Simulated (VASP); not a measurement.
**Ga: the relaxed cell at several levels**

Which functional gives the lattice of Ga as experiment finds it, and is a dearer one worth its cost? The levels: LDA, PBEsol, PBE, r2SCAN, PBE + D3(BJ), r2SCAN + rVV10, BLYP + D3(BJ) and PBEsol + D3(BJ). The start is a cell from a database of measured crystal structures.

Method: LDA; plane waves and PAW (Ga_d), in the first sound run; inputs show where later runs differ, in VASP 6.6.1.

**1. The structure**

Before any relaxation, the start is as follows. The structure is orthorhombic, space group Cmce (No. 64). The conventional cell has a = 4.511 Å, b = 7.645 Å, c = 4.517 Å, α = 90.00°, β = 90.00°, γ = 90.00°. Ga has 5 Ga at 2.44 to 2.74 Å nearest.

Structure file:

```xyz
4
Lattice="2.2553 -3.8224 0.0000 2.2553 3.8224 0.0000 0.0000 0.0000 4.5167" Properties=species:S:1:pos:R:3 pbc="T T T"
Ga    2.2553   -2.6566    4.1621
Ga    2.2553    1.1658    2.6129
Ga    2.2553    2.6566    0.3546
Ga    2.2553   -1.1658    1.9038
```

**2. Relaxation with LDA**

The start need not lie at this functional's minimum. ISIF = 3 frees volume, shape and positions, and EDIFFG sets the threshold on forces and stress at which the search stops. LDA, the lowest rung, knows the local density alone.

INCAR

```
SYSTEM = Ga
PREC = Accurate
ENCUT = 520
EDIFF = 1E-06
NELM = 100
ISMEAR = -1
SIGMA = 0.05
LREAL = .FALSE.
ALGO = Normal
GGA = CA
NBANDS = 32
LORBIT = 11
LWAVE = .FALSE.
LCHARG = .FALSE.
KPAR = 4
IBRION = 2
NSW = 60
ISIF = 3
EDIFFG = -0.01
```

POSCAR

```
Ga
1.0
    2.2553500000     -3.8224000000      0.0000000000
    2.2553500000      3.8224000000      0.0000000000
    0.0000000000      0.0000000000      4.5167000000
Ga
4
Direct
    0.8475000000      0.1525000000      0.9215000000
    0.3475000000      0.6525000000      0.5785000000
    0.1525000000      0.8475000000      0.0785000000
    0.6525000000      0.3475000000      0.4215000000
```

KPOINTS

```
Automatic mesh
0
Gamma
7 7 6
0 0 0
```

PAW data sets: Ga_d (PBE family, release 64).

On the command line:

```sh
> mpirun -np 4 vasp_std
```

The program printed:

```text
[banner, memory and clock lines left out]
running    4 mpi-ranks, on    1 nodes
 distrk:  each k-point on    1 cores,    4 groups
 distr:  one band on    1 cores,    1 groups

 POSCAR found type information on POSCAR Ga
 POSCAR found :  1 types and       4 ions
|                                                                             |
|               ----> ADVICE to this user running VASP <----                  |
|                                                                             |
|     You enforced a specific xc type in the INCAR file but a different       |
|     [... a line on the potential file left out ...]
|     I HOPE YOU KNOW WHAT YOU ARE DOING!                                     |
|                                                                             |

 LDA part: xc-table for (Slater(with rela. corr.)+CA(PZ))
 , standard interpolation
 POSCAR, INCAR and KPOINTS ok, starting setup
 FFT: planning ... GRIDC
 FFT: planning ... GRID_SOFT
 FFT: planning ... GRID
 WAVECAR not read
 entering main loop
       N       E                     dE             d eps       ncg     rms          rms(c)
DAV:   1     0.350747772000E+03    0.35075E+03   -0.26094E+04  4168   0.308E+03
DAV:   2     0.261566006814E+02   -0.32459E+03   -0.31866E+03  4256   0.553E+02
DAV:   3    -0.136008907168E+02   -0.39757E+02   -0.39390E+02  4712   0.152E+02
DAV:   4    -0.147227105244E+02   -0.11218E+01   -0.11185E+01  4632   0.298E+01
DAV:   5    -0.147468947296E+02   -0.24184E-01   -0.24182E-01  5032   0.442E+00    0.283E+00
DAV:   6    -0.145366553732E+02    0.21024E+00   -0.44189E-01  4960   0.941E+00    0.140E+00
DAV:   7    -0.144944832507E+02    0.42172E-01   -0.99592E-02  5568   0.319E+00    0.361E-01
DAV:   8    -0.144905857183E+02    0.38975E-02   -0.21865E-02  4616   0.163E+00    0.568E-02
DAV:   9    -0.144906488411E+02   -0.63123E-04   -0.14181E-03  4880   0.431E-01    0.300E-02
DAV:  10    -0.144906323138E+02    0.16527E-04   -0.31952E-04  4712   0.222E-01    0.631E-03
DAV:  11    -0.144906352610E+02   -0.29472E-05   -0.48283E-05  4928   0.846E-02    0.585E-03
DAV:  12    -0.144906336185E+02    0.16425E-05   -0.16434E-05  4768   0.528E-02    0.961E-04
DAV:  13    -0.144906336801E+02   -0.61626E-07   -0.12648E-06  3128   0.108E-02
   1 F= -.14490634E+02 E0= -.14486297E+02  d E =-.144906E+02
 curvature:   0.00 expect dE= 0.000E+00 dE for cont linesearch  0.000E+00
 trial: gam= 0.00000 g(F)=  0.376E-01 g(S)=  0.105E+00 ort = 0.000E+00 (trialstep = 0.100E+01)
 search vector abs. value=  0.142E+00
 bond charge predicted
       N       E                     dE             d eps       ncg     rms          rms(c)
DAV:   1    -0.166150349350E+02   -0.21244E+01   -0.32253E+01  4472   0.652E+01    0.885E+00
DAV:   2    -0.149716691474E+02    0.16434E+01   -0.57580E+00  5032   0.352E+01    0.364E+00
DAV:   3    -0.146202355567E+02    0.35143E+00   -0.43503E-01  5976   0.687E+00    0.111E+00
DAV:   4    -0.145657149329E+02    0.54521E-01   -0.82028E-02  4960   0.247E+00    0.615E-02
DAV:   5    -0.145659579918E+02   -0.24306E-03   -0.43035E-03  4768   0.711E-01    0.531E-02
DAV:   6    -0.145658012659E+02    0.15673E-03   -0.47422E-04  5440   0.199E-01    0.179E-02
DAV:   7    -0.145657892369E+02    0.12029E-04   -0.57243E-05  5032   0.674E-02    0.623E-03
DAV:   8    -0.145657885124E+02    0.72459E-06   -0.10423E-05  4952   0.312E-02    0.217E-03
DAV:   9    -0.145657883503E+02    0.16206E-06   -0.78860E-07  2552   0.933E-03
   2 F= -.14565788E+02 E0= -.14562413E+02  d E =-.751547E-01
[... from here on, the cycles between the ionic steps are left out ...]
   3 F= -.14565804E+02 E0= -.14562437E+02  d E =-.751699E-01
   4 F= -.14569584E+02 E0= -.14566690E+02  d E =-.378091E-02
   5 F= -.14571587E+02 E0= -.14569051E+02  d E =-.578324E-02
   6 F= -.14570463E+02 E0= -.14568335E+02  d E =-.465950E-02
   7 F= -.14572013E+02 E0= -.14569642E+02  d E =-.620951E-02
   8 F= -.14572739E+02 E0= -.14570455E+02  d E =-.725619E-03
   9 F= -.14572740E+02 E0= -.14570447E+02  d E =-.726883E-03
  10 F= -.14573106E+02 E0= -.14570834E+02  d E =-.365898E-03
  11 F= -.14573325E+02 E0= -.14571070E+02  d E =-.584706E-03
  12 F= -.14573527E+02 E0= -.14571304E+02  d E =-.787229E-03
  13 F= -.14573524E+02 E0= -.14571311E+02  d E =-.783791E-03
  14 F= -.14573665E+02 E0= -.14571451E+02  d E =-.140947E-03
  15 F= -.14573666E+02 E0= -.14571453E+02  d E =-.142703E-03
  16 F= -.14573668E+02 E0= -.14571455E+02  d E =-.144750E-03
  17 F= -.14573733E+02 E0= -.14571527E+02  d E =-.641597E-04
  18 F= -.14573720E+02 E0= -.14571528E+02  d E =-.517223E-04
  19 F= -.14573757E+02 E0= -.14571562E+02  d E =-.889747E-04
  20 F= -.14573751E+02 E0= -.14571550E+02  d E =-.824517E-04
 curvature:  -1.73 expect dE=-0.107E-03 dE for cont linesearch -0.248E-05
 ZBRENT: interpolating
 opt :   1.5624  next Energy=   -14.573752 (dE=-0.838E-04)
 bond charge predicted
       N       E                     dE             d eps       ncg     rms          rms(c)
DAV:   1    -0.145737749813E+02   -0.23719E-04   -0.61415E-04  5200   0.187E-01    0.275E-02
DAV:   2    -0.145737621346E+02    0.12847E-04   -0.49762E-05  4952   0.106E-01    0.156E-02
DAV:   3    -0.145737549941E+02    0.71405E-05   -0.10243E-05  4608   0.390E-02    0.234E-03
DAV:   4    -0.145737554006E+02   -0.40648E-06   -0.53451E-06  4128   0.219E-02
  21 F= -.14573755E+02 E0= -.14571556E+02  d E =-.869027E-04
 curvature:  -0.94 expect dE=-0.334E-04 dE for cont linesearch -0.213E-06
 trial: gam= 0.32157 g(F)=  0.799E-05 g(S)=  0.277E-04 ort = 0.522E-05 (trialstep = 0.102E+01)
 search vector abs. value=  0.515E-04
 reached required accuracy - stopping structural energy minimisation
```

The job ended after 7.3 min (4 MPI ranks of AMD EPYC 7R43, shared host; peak memory 0.86 GiB).

The logs omit lines about the potential files and the build; timing stands in the text.

Parts of OUTCAR (step 2):

```text
ion  position               nearest neighbor table
   1  0.847  0.153  0.922-   3 2.44   4 2.71   4 2.71   2 2.74   2 2.74   3 2.79   3 2.79
   2  0.347  0.653  0.578-   4 2.44   3 2.71   3 2.71   1 2.74   1 2.74   4 2.79   4 2.79
   3  0.153  0.847  0.078-   1 2.44   2 2.71   2 2.71   4 2.74   4 2.74   1 2.79   1 2.79
   4  0.653  0.347  0.422-   2 2.44   1 2.71   1 2.71   3 2.74   3 2.74   2 2.79   2 2.79

  LATTYP: Found a base centered orthorhombic cell.
 ALAT       =     4.5107000000
 B/A-ratio  =     1.6948145521
 C/A-ratio  =     1.0013301705

 Subroutine GETGRP returns: Found  8 space group operations
 (whereof  4 operations were pure point group operations)

The static configuration has the point symmetry C_2h.
 The point group associated with its full space group is D_2h.

 Found     64 irreducible k-points:

   k-points           NKPTS =     64   k-points in BZ     NKDIM =     64   number of bands    NBANDS=     32

   dimension x,y,z NGX =    36 NGY =   36 NGZ =   36
   dimension x,y,z NGXF=    72 NGYF=   72 NGZF=   72

   ENCUT  =  520.0 eV  38.22 Ry    6.18 a.u.   8.25  8.25  8.40*2*pi/ulx,y,z

   NELECT =      52.0000    total number of electrons

 k-points in reciprocal lattice and weights: Automatic mesh
   0.00000000  0.00000000  0.00000000       0.003
   0.14285714  0.00000000  0.00000000       0.014
   0.28571429  0.00000000  0.00000000       0.014
   0.42857143  0.00000000  0.00000000       0.014
   0.14285714  0.14285714  0.00000000       0.007
   0.28571429  0.14285714  0.00000000       0.014
   0.42857143  0.14285714  0.00000000       0.014
  -0.42857143  0.14285714  0.00000000       0.014
  -0.28571429  0.14285714  0.00000000       0.014
[...]
0.42857143  0.42857143  0.50000000       0.007
  -0.42857143  0.42857143  0.50000000       0.007

 average (electrostatic) potential at core
       1 -64.5640       2 -64.5640       3 -64.5640       4 -64.5640

 E-fermi :   5.3548

 k-point     1 :       0.0000    0.0000    0.0000
  band No.  band energies     occupation
    ...
     22       0.8841      2.00000
     23       1.2163      2.00000
     24       3.5444      2.00000
     25       3.9140      2.00000
     26       4.4720      2.00000
     27       6.3150      0.00000
     28       6.3757      0.00000
     29       6.4371      0.00000
     30      10.7443      0.00000
     31      10.8693      0.00000
    ...

 k-point     2 :       0.1429    0.0000    0.0000
  band No.  band energies     occupation
    ...
     22       0.7805      2.00000
     23       1.3603      2.00000
     24       1.6207      2.00000
     25       3.9503      2.00000
     26       4.7654      1.99998
     27       6.0220      0.00000
     28       7.2588      0.00000
     29       8.5138      0.00000
     30       9.3502      0.00000
     31       9.7860      0.00000
    ...

 k-point     3 :       0.2857    0.0000    0.0000
  band No.  band energies     occupation
    ...
     22      -0.9650      2.00000
     23       1.4838      2.00000
     24       1.6662      2.00000
     25       3.4643      2.00000
     26       3.8860      2.00000
     27       7.3479      0.00000
     28       7.6263      0.00000
     29       8.1434      0.00000
     30       8.9934      0.00000
     31      10.5244      0.00000
    ...

  Total        0.0306101      0.0301908      0.0212095      0.0000000      0.0000000      0.0000000
  in kB        0.6692491      0.6600818      0.4637170      0.0000000      0.0000000      0.0000000
  external PRESSURE =       0.5976826 kB  Pullay stress =       0.0000000 kB

  energy-cutoff  :      520.00
  volume of cell :       73.28
      direct lattice vectors                 reciprocal lattice vectors
     2.181030306 -3.748130308  0.000000000     0.229249451 -0.133399844 -0.000000000
     2.181030306  3.748130308 -0.000000000     0.229249451  0.133399844  0.000000000
     0.000000000 -0.000000000  4.482090792     0.000000000  0.000000000  0.223110161

 POSITION                                       TOTAL-FORCE (eV/Angst)
 -----------------------------------------------------------------------------------
      2.18103     -2.58217      4.09995         0.000000      0.006255      0.001517
      2.18103      1.16596      2.62319         0.000000      0.006255     -0.001517
      2.18103      2.58217      0.38214         0.000000     -0.006255     -0.001517
      2.18103     -1.16596      1.85890         0.000000     -0.006255      0.001517
 -----------------------------------------------------------------------------------
    total drift:                               -0.000000     -0.000000      0.000000

  FREE ENERGIE OF THE ION-ELECTRON SYSTEM (eV)
  ---------------------------------------------------
  free  energy   TOTEN  =       -14.5737554006 eV

  energy  without entropy=      -14.5693572073  energy(sigma->0) =      -14.57155630

 reached required accuracy - stopping structural energy minimisation

 total charge
# of ion       s       p       d       tot
------------------------------------------
    1        0.953   0.764   9.967  11.685
    2        0.953   0.764   9.967  11.685
    3        0.953   0.764   9.967  11.685
    4        0.953   0.764   9.967  11.685
--------------------------------------------------
tot          3.814   3.055  39.870  46.738

[... 3 further parts left out ...]
```

The k-mesh is coarse for a metal. The PAW data sets were made with PBE, though LDA sets exist; this is a small mismatch. The run keeps the 8 symmetry operations of its start, so it cannot find a distortion of lower symmetry.

Step by step:

| step | energy less that of the first step (eV) | largest force (eV/Å) | pressure (GPa) | volume (Å³) |
| --- | --- | --- | --- | --- |
| 1 | 0.0000 | 0.4411 | -3.31 | 77.88 |
| 2 | -0.0752 | 0.0526 | -0.02 | 73.42 |
| 3 | -0.0752 | 0.0496 | 0.05 | 73.38 |
| 4 | -0.0790 | 0.0499 | 0.24 | 73.27 |
| 5 | -0.0810 | 0.0497 | 0.32 | 73.17 |
| 6 | -0.0798 | 0.0480 | 0.35 | 72.97 |
| 7 | -0.0814 | 0.0494 | 0.24 | 73.11 |
| 8 | -0.0821 | 0.0363 | -0.17 | 73.45 |
| 9 | -0.0821 | 0.0359 | -0.09 | 73.41 |
| 10 | -0.0825 | 0.0264 | 0.05 | 73.35 |
| 11 | -0.0827 | 0.0196 | 0.08 | 73.31 |
| 12 | -0.0829 | 0.0062 | 0.02 | 73.22 |
| 13 | -0.0829 | 0.0025 | 0.16 | 73.18 |
| 14 | -0.0830 | 0.0126 | -0.03 | 73.30 |
| 15 | -0.0830 | 0.0136 | 0.01 | 73.31 |
| 16 | -0.0830 | 0.0145 | -0.04 | 73.32 |
| 17 | -0.0831 | 0.0100 | -0.06 | 73.30 |
| 18 | -0.0831 | 0.0013 | 0.07 | 73.24 |
| 19 | -0.0831 | 0.0050 | 0.13 | 73.27 |
| 20 | -0.0831 | 0.0083 | 0.08 | 73.29 |
| 21 | -0.0831 | 0.0064 | 0.06 | 73.28 |

| conventional cell, symmetrised | before | after | change |
| --- | --- | --- | --- |
| a (Å) | 4.511 | 4.362 | -3.3 % |
| b (Å) | 7.645 | 7.496 | -1.9 % |
| c (Å) | 4.517 | 4.482 | -0.8 % |
| volume (Å³/atom) | 19.47 | 18.32 | -5.9 % |

The atoms that moved most (Å, as changes of fractional coordinates times the final cell):

| atom | dx | dy | dz | length |
| --- | --- | --- | --- | --- |
| Ga3 | 0.000 | -0.023 | 0.030 | 0.038 |
| Ga1 | 0.000 | 0.023 | -0.030 | 0.038 |
| Ga4 | 0.000 | -0.023 | -0.030 | 0.038 |
| Ga2 | 0.000 | 0.023 | 0.030 | 0.038 |

Final coordinates:

```
Ga
1.0
     2.18103   -3.74813    0.00000
     2.18103    3.74813    0.00000
     0.00000    0.00000    4.48209
Ga
4
Direct
  0.84446 0.15554 0.91474
  0.34446 0.65554 0.58526
  0.15554 0.84446 0.08526
  0.65554 0.34446 0.41474
```

Numbers from this step:

```yaml
electrons: 52
bands: 32
irreducible_k_points: 64
symmetry_operations: 8
free_energy_toten: -14.57 eV
energy_at_zero_smearing: -14.57 eV
fermi_energy: 5.355 eV
pressure: 0.05977 GPa
metallic: yes
scf_cycles_over_all_ionic_steps: 128
```

It ends with a largest force of 0.006 eV/Å and a pressure of 0.06 GPa. The volume lies -5.9 % from that of the database's start, which holds the thermal and zero-point expansion of its experiment. LDA is known to overbind. The conventional cell has a = 4.362, b = 7.496 and c = 4.482 Å.

(Part 1 of 3 ends here.)

[Lines on the potential files, build, host, timing and source positions are cut from VASP's logs without a mark.]

[Logs are printed without paths, hosts, clocks, repeated set-up lines and the standing remarks that a program may print on its own settings, such as how far it seeks lower states.]

[Hosts, paths, dates, database ids (printed as entryN), source tags and the programs' standing remarks are cut or masked in the printed files.]

[A measured line is paired with the nearest computed mode of its activity, which favours agreement.]

[In band tables of VASP the shares of atoms and orbitals are scaled to a sum of 1 inside the atoms' spheres.]
